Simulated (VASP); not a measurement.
Set up this calculation in VASP 6.6.1, as the native input.

```
Task                   : band structure
Functional             : BLYP
Potentials or basis    : VASP PAW PBE potentials, release 64 (Rh_pv, Li_sv)
Cutoff                 : 520 eV
k mesh                 : 11 × 11 × 6
Occupations            : fermi-dirac, width 0.05 eV
Spin                   : no spin polarisation
Further INCAR settings : ALGO = Fast; EDIFF = 1e-06; NBANDS = 16
```

Crystal: LiRh.

```xyz
2
Lattice="2.6523 0.0000 0.0000 -1.3262 2.2970 0.0000 0.0000 0.0000 4.3266" Properties=species:S:1:pos:R:3 pbc="T T T"
Rh    1.3262    0.7657    0.0000
Li    0.0000    0.0000    2.1633
```

The cell comes from a database or a generator and needn't be the stable form of this composition.

One way to write it, as run:

POSCAR

```
LiRh
1.0
    2.6523004602      0.0000000000      0.0000000000
   -1.3261502301      2.2969595770      0.0000000000
    0.0000000000      0.0000000000      4.3266044100
Rh Li
1 1
Direct
    0.6666666667      0.3333333333      0.0000000000
    0.0000000000      0.0000000000      0.5000000000
```

INCAR.step1

```
SYSTEM = LiRh
PREC = Accurate
ENCUT = 520
EDIFF = 1E-6
ISMEAR = -1
SIGMA = 0.05
LREAL = .False.
LASPH = .True.
NELM = 60
ALGO = Fast
ISIF = 2
LWAVE = .False.
LCHARG = .True.
LMAXMIX = 4
GGA = B5
ALDAX = 1.0
AGGAX = 1.0
AGGAC = 1.0
ALDAC = 0.0
NBANDS = 16
```

KPOINTS.step1

```
regular mesh
0
Gamma
  11 11 6
  0 0 0
```

INCAR.step2

```
SYSTEM = LiRh
PREC = Accurate
ENCUT = 520
EDIFF = 1E-6
ISMEAR = 0
SIGMA = 0.05
LREAL = .False.
LASPH = .True.
NELM = 60
ALGO = Fast
ISIF = 2
LWAVE = .False.
LCHARG = .False.
LMAXMIX = 4
GGA = B5
ALDAX = 1.0
AGGAX = 1.0
AGGAC = 1.0
ALDAC = 0.0
NBANDS = 16
ICHARG = 11
```

KPOINTS.step2

```
path GMKGALHA,LM,KH
20
line-mode
reciprocal
 0.0000000000  0.0000000000  0.0000000000  G
 0.5000000000  0.0000000000  0.0000000000  M

 0.5000000000  0.0000000000  0.0000000000  M
 0.3333333333  0.3333333333  0.0000000000  K

 0.3333333333  0.3333333333  0.0000000000  K
 0.0000000000  0.0000000000  0.0000000000  G

 0.0000000000  0.0000000000  0.0000000000  G
 0.0000000000  0.0000000000  0.5000000000  A

 0.0000000000  0.0000000000  0.5000000000  A
 0.5000000000  0.0000000000  0.5000000000  L

 0.5000000000  0.0000000000  0.5000000000  L
 0.3333333333  0.3333333333  0.5000000000  H

 0.3333333333  0.3333333333  0.5000000000  H
 0.0000000000  0.0000000000  0.5000000000  A

 0.5000000000  0.0000000000  0.5000000000  L
 0.5000000000  0.0000000000  0.0000000000  M

 0.3333333333  0.3333333333  0.0000000000  K
 0.3333333333  0.3333333333  0.5000000000  H
```

Potentials or basis: VASP PAW PBE potentials, release 64 (Rh_pv, Li_sv).

Launch:

```console
$ cat potpaw_PBE.64/Rh_pv/POTCAR potpaw_PBE.64/Li_sv/POTCAR > POTCAR
$ cp INCAR.step1 INCAR
$ cp KPOINTS.step1 KPOINTS
$ mpirun -np 1 vasp_std > vasp.out
$ cp INCAR.step2 INCAR
$ cp KPOINTS.step2 KPOINTS
$ mpirun -np 1 vasp_std > vasp.out
```

Results of the run:

```yaml
Band_gap_along_the_path: none (metal or under the smearing width)
```

Caveat: the log is that of the step along the path at fixed density, whose energy, stress, charges and moments have no meaning.

Run time: 110 s on 1 thread of AMD EPYC 7R43 64-Core Processor (Zen 3), on a shared host, peak memory 0.16 GiB.
